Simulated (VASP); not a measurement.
# Sc5HC in VASP: a series of runs

The runs below take Sc5HC through single point, with PBEsol.

All numbers are computed with VASP 6.6.1; they aren't measurements. Logs are shortened: lines on timing, memory, paths and dates and some standing lists are left out, and cuts for length are marked.

**1. The cell of the first run**

The cell holds a slab with vacuum, 7 atoms: a = 3.277 Å, b = 3.277 Å, c = 30.265 Å, α = 90.00°, β = 90.00°, γ = 120.00°.

**2. Single point, PBEsol**

Contents of INCAR:

```
PREC = Accurate
ENCUT = 520
EDIFF = 1E-7
ISMEAR = 0
SIGMA = 0.1
LREAL = F
LASPH = T
NELM = 80
ALGO = Normal
ISIF = 2
LWAVE = F
LCHARG = F
LDIPOL = T
IDIPOL = 3
DIPOL = 0.5 0.5 0.523
GGA = PS
NBANDS = 39
```

Contents of KPOINTS:

```
regular mesh
0
Gamma
  9 9 1
```

Contents of POSCAR:

```
Sc5HC
1.0
    3.2769193511      0.0000000000      0.0000000000
   -1.6384596756      2.8378954042      0.0000000000
    0.0000000000      0.0000000000     30.2650156205
Sc C H
5 1 1
Direct
    0.6666666667      0.3333333333      0.2808523249
    0.3333333333      0.6666666667      0.3648190387
    0.6666666667      0.3333333333      0.4493644804
    0.3333333333      0.6666666667      0.5322534788
    0.6666666667      0.3333333333      0.6202489967
    0.6666666667      0.3333333333      0.6877424704
    0.6666666667      0.3333333333      0.7243201718
```

Potentials or basis: VASP PAW PBE potentials, release 64 (Sc_sv, C, H).

Command:

```
cat potpaw_PBE.64/Sc_sv/POTCAR potpaw_PBE.64/C/POTCAR potpaw_PBE.64/H/POTCAR > POTCAR
mpirun -np 1 vasp_std > vasp.out
```

OUTCAR:

```text
PREC = Accurate
   ENCUT = 520
   EDIFF = 1E-7
   ISMEAR = 0
   LREAL = F
   LASPH = T
   NELM = 80
   ISIF = 2
   GGA = PS

 ion  position               nearest neighbor table
   1  0.667  0.333  0.281-   2 3.17   2 3.17   2 3.17
   2  0.333  0.667  0.365-   1 3.17   1 3.17   1 3.17   3 3.18   3 3.18   3 3.18
   3  0.667  0.333  0.449-   4 3.14   4 3.14   4 3.14   2 3.18   2 3.18   2 3.18
   4  0.333  0.667  0.532-   3 3.14   3 3.14   3 3.14   5 3.27   5 3.27   5 3.27
   5  0.667  0.333  0.620-   6 2.04   4 3.27   4 3.27   4 3.27
   6  0.667  0.333  0.688-   7 1.11   5 2.04
   7  0.667  0.333  0.724-   6 1.11

  LATTYP: Found a hexagonal cell.
 ALAT       =     3.2769193511
 C/A-ratio  =     9.2358133899

  Lattice vectors:

 A1 = (   3.2769193511,   0.0000000000,   0.0000000000)
 A2 = (  -1.6384596756,   2.8378954042,   0.0000000000)
 A3 = (   0.0000000000,   0.0000000000,  30.2650156205)

Analysis of symmetry for initial positions (statically):
=====================================================================
 Subroutine PRICEL returns:
 Original cell was already a primitive cell.

 Routine SETGRP: Setting up the symmetry group for a
 hexagonal supercell.

 Subroutine GETGRP returns: Found  6 space group operations
 (whereof  6 operations were pure point group operations)
 out of a pool of 24 trial point group operations.

The static configuration has the point symmetry C_3v.

Analysis of symmetry for dynamics (positions and initial velocities):
=====================================================================
 Subroutine PRICEL returns:
 Original cell was already a primitive cell.

 Routine SETGRP: Setting up the symmetry group for a
 hexagonal supercell.

 Subroutine GETGRP returns: Found  6 space group operations
 (whereof  6 operations were pure point group operations)
 out of a pool of 24 trial point group operations.

The dynamic configuration has the point symmetry C_3v.

 Subroutine INISYM returns: Found  6 space group operations
 (whereof  6 operations are pure point group operations),
 and found     1 'primitive' translations

----------------------------------------------------------------------------------------

                                     Primitive cell

[... 93 lines left out ...]
   ISIF   =      2    stress and relaxation
   ISYM   =      2    0-nonsym 1-usesym 2-fastsym
   POTIM  = 0.5000    time-step for ionic-motion
   TEBEG  =    0.0;   TEEND  =   0.0 temperature during run
   PSTRESS=    0.0 pullay stress
   NELECT =      60.0000    total number of electrons
   NUPDOWN=      -1.0000    fix difference up-down
   EMIN   =  10.00;   EMAX   =-10.00  energy-range for DOS
   EFERMI =   0.00;   METHOD = LEGACY
   ISMEAR =     0;   SIGMA  =   0.10  broadening in eV -4-tet -1-fermi 0-gaus
   EFERMI_NEDOS =   21; number of points for ismear=-14 and -15
   IALGO  =     38    algorithm
   IMIX   =      4    mixing-type and parameters
     AMIX     =   0.40;   BMIX     =  1.00
     AMIX_MAG =   1.60;   BMIX_MAG =  1.00
  volume/ion in A,a.u.               =      40.21       271.33
  Fermi-wavevector in a.u.,A,eV,Ry     =   0.977967  1.848090 13.012879  0.956420
  Thomas-Fermi vector in A             =   2.108706
   LORBIT       =      0    0 simple, 1 ext, 2 COOP (PROOUT), +10 PAW based schemes
   GGA     = PS    functional components
   LHFCALC =     F    Hartree Fock is set to
   AEXX    =    0.0000 exact exchange contribution
   IVDW    =     0    specifies the selected vdW correction
   LEPSILON=     F    determine dielectric tensor
   LRPA    =     F    only Hartree local field effects (RPA)
 non-spin polarized calculation
 Gauss-broadening in eV      SIGMA  =   0.10
  energy-cutoff  :      520.00
  volume of cell :      281.45
 maximum number of plane-waves:      7650
   NGX = 13   NGY = 13   NGZ =113

 dipolmoment           0.000000      0.000000     -0.003932 electrons x Angstroem

 number of electron      60.0000012 magnetization

 dipolmoment           0.000000      0.000000      0.028818 electrons x Angstroem

 Free energy of the ion-electron system (eV)
  ---------------------------------------------------
  ext. energy  EPLUGINS =         0.00000000
  ---------------------------------------------------
  free energy    TOTEN  =       -41.57097719 eV

  energy without entropy =      -41.50530372  energy(sigma->0) =      -41.53814046

 E-fermi :  -0.3517     XC(G=0):  -5.4181

 val. band max:       -0.3604611313   @ k =   0.4444   0.1111   0.0000
 cond. band min:      -0.3461192946   @ k =   0.3333   0.1111   0.0000
 fundamental gap:      0.0143418367
 Fermi energy:        -0.3517297266

 k-point     1 :       0.0000    0.0000    0.0000
  band No.  band energies     occupation
      1     -49.8970      2.00000
      2     -49.4724      2.00000
      3     -49.3937      2.00000
      4     -49.3532      2.00000
      5     -49.2591      2.00000
      6     -28.7092      2.00000
[... 493 lines left out ...]
     38       0.5354      0.00000
     39       1.6187      0.00000

------------------------ aborting loop because EDIFF is reached ----------------------------------------

 vacuum level on the upper side and lower side of the slab       (xc-potential included)         0.201        -0.390

  FORCE on cell =-STRESS in cart. coord.  units (eV):
  Direction    XX          YY          ZZ          XY          YZ          ZX
  --------------------------------------------------------------------------------------
  -------------------------------------------------------------------------------------
  Total       -1.9884240     -1.9884240     -0.2494391      0.0000000      0.0000000     -0.0000000
  in kB      -11.3192207    -11.3192207     -1.4199467      0.0000000      0.0000000     -0.0000000
  external PRESSURE =      -8.0194627 kB  Pullay stress =       0.0000000 kB

 VOLUME and BASIS-vectors are now :
 -----------------------------------------------------------------------------
  energy-cutoff  :      520.00
  volume of cell :      281.45
      direct lattice vectors                 reciprocal lattice vectors
     3.276919351  0.000000000  0.000000000     0.305164666  0.176186902  0.000000000
    -1.638459676  2.837895404  0.000000000     0.000000000  0.352373804  0.000000000
     0.000000000  0.000000000 30.265015621     0.000000000  0.000000000  0.033041450

 POSITION                                       TOTAL-FORCE (eV/Angst)
 -----------------------------------------------------------------------------------
      1.63846      0.94597      8.50000        -0.000000      0.000000      0.138716
     -0.00000      1.89193     11.04125         0.000000     -0.000000     -0.145797
      1.63846      0.94597     13.60002         0.000000     -0.000000      0.003752
     -0.00000      1.89193     16.10866        -0.000000      0.000000     -0.004176
      1.63846      0.94597     18.77185         0.000000      0.000000     -0.036525
      1.63846      0.94597     20.81454         0.000000     -0.000000      0.008745
      1.63846      0.94597     21.92156        -0.000000      0.000000      0.035285
 -----------------------------------------------------------------------------------
    total drift:                               -0.000000      0.000000      0.001109

  FREE ENERGIE OF THE ION-ELECTRON SYSTEM (eV)
  ---------------------------------------------------
  free  energy   TOTEN  =       -41.5709771899 eV

  energy  without entropy=      -41.5053037241  energy(sigma->0) =      -41.53814046

 vacuum level on the upper side and lower side of the slab         3.719         3.120
```

stdout:

```text
POSCAR found type information on POSCAR ScC H
 POSCAR found :  3 types and       7 ions
 scaLAPACK will be used
 -----------------------------------------------------------------------------
|                                                                             |
|                                                                             |
|     You enforced a specific xc type in the INCAR file but a different       |
|     I HOPE YOU KNOW WHAT YOU ARE DOING!                                     |
|                                                                             |
 -----------------------------------------------------------------------------

 LDA part: xc-table for (Slater+PW92), standard interpolation
 POSCAR, INCAR and KPOINTS ok, starting setup
 FFT: planning ... GRIDC
 FFT: planning ... GRID_SOFT
 FFT: planning ... GRID
 WAVECAR not read
 entering main loop
```

It took 7.7 min on 1 thread of Intel Xeon Platinum 8488C (Sapphire Rapids), shared host; peak memory 0.42 GiB.

Results:

* Free energy: -41.5710 eV
* Largest force: 0.146 eV/Å
* Band gap on the k mesh: zero (bands 30 and 31 overlap by 1.22 eV)

Forces in eV/Å, atoms in the order of the input:
```
Sc   0.000  0.000  0.139
Sc   0.000  0.000 -0.146
Sc   0.000  0.000  0.004
Sc   0.000  0.000 -0.004
Sc   0.000  0.000 -0.037
C    0.000  0.000  0.009
H    0.000  0.000  0.035
```

Levels at points of the mesh, in eV from the Fermi level:
| k point | band 28 | band 29 | band 30 | band 31 | band 32 | band 33 |
| --- | --- | --- | --- | --- | --- | --- |
| (0.00, 0.00, 0.00) | 0.05 | 0.70 | 0.83 | 1.26 | 1.28 | 1.28 |

Caveat: the PAW data sets were made with another functional, which shifts forces and pressure a little.

**3. Single point, PBEsol**

Contents of INCAR:

```
PREC = Accurate ; ENCUT = 520
EDIFF = 1E-6 ; ISMEAR = 0
SIGMA = 0.1 ; LREAL = F
LASPH = T ; NELM = 60
ALGO = Normal ; ISIF = 2
LWAVE = F ; LCHARG = F
LDIPOL = T ; IDIPOL = 3
DIPOL = 0.5 0.5 0.520 ; GGA = PS
NBANDS = 39
```

Contents of KPOINTS:

```
Automatic mesh
0
Gamma
  9 9 1
```

Contents of POSCAR:

```
Sc5HC
1.0
    3.2769193511      0.0000000000      0.0000000000
   -1.6384596756      2.8378954042      0.0000000000
    0.0000000000      0.0000000000     30.2650156205
Sc C H
5 1 1
Direct
    0.6666666667      0.3333333333      0.2808523249
    0.3333333333      0.6666666667      0.3648190387
    0.6666666667      0.3333333333      0.4491100106
    0.3333333333      0.6666666667      0.5326433175
    0.6666666667      0.3333333333      0.6380934540
    0.0000000000      0.0000000000      0.6682874776
    0.0000000000      0.0000000000      0.7050027859
```

Potentials or basis: VASP PAW PBE potentials, release 64 (Sc_sv, C, H).

Command:

```
cat potpaw_PBE.64/Sc_sv/POTCAR potpaw_PBE.64/C/POTCAR potpaw_PBE.64/H/POTCAR > POTCAR
mpirun -np 1 vasp_std > vasp.out
```

It took 7.2 min on 1 thread of Intel Xeon Platinum 8488C (Sapphire Rapids), shared host; peak memory 0.42 GiB.

Results (log left out):

- Free energy: -43.7903 eV
- Largest force: 0.158 eV/Å
- Band gap on the k mesh: zero (bands 30 and 31 overlap by 0.16 eV)

Forces on the atoms (eV/Å):
```
Sc   0.000  0.000  0.152
Sc   0.000  0.000 -0.158
Sc   0.000  0.000 -0.002
Sc   0.000  0.000  0.004
Sc   0.000  0.000 -0.055
C    0.000  0.000  0.021
H    0.000  0.000  0.037
```

Levels at points of the mesh, in eV from the Fermi level:
| k point | band 28 | band 29 | band 30 | band 31 | band 32 | band 33 |
| --- | --- | --- | --- | --- | --- | --- |
| (0.00, 0.00, 0.00) | -0.47 | -0.47 | 0.06 | 0.74 | 1.16 | 1.39 |

Caveat: the PAW data sets were made with another functional, which shifts forces and pressure a little.
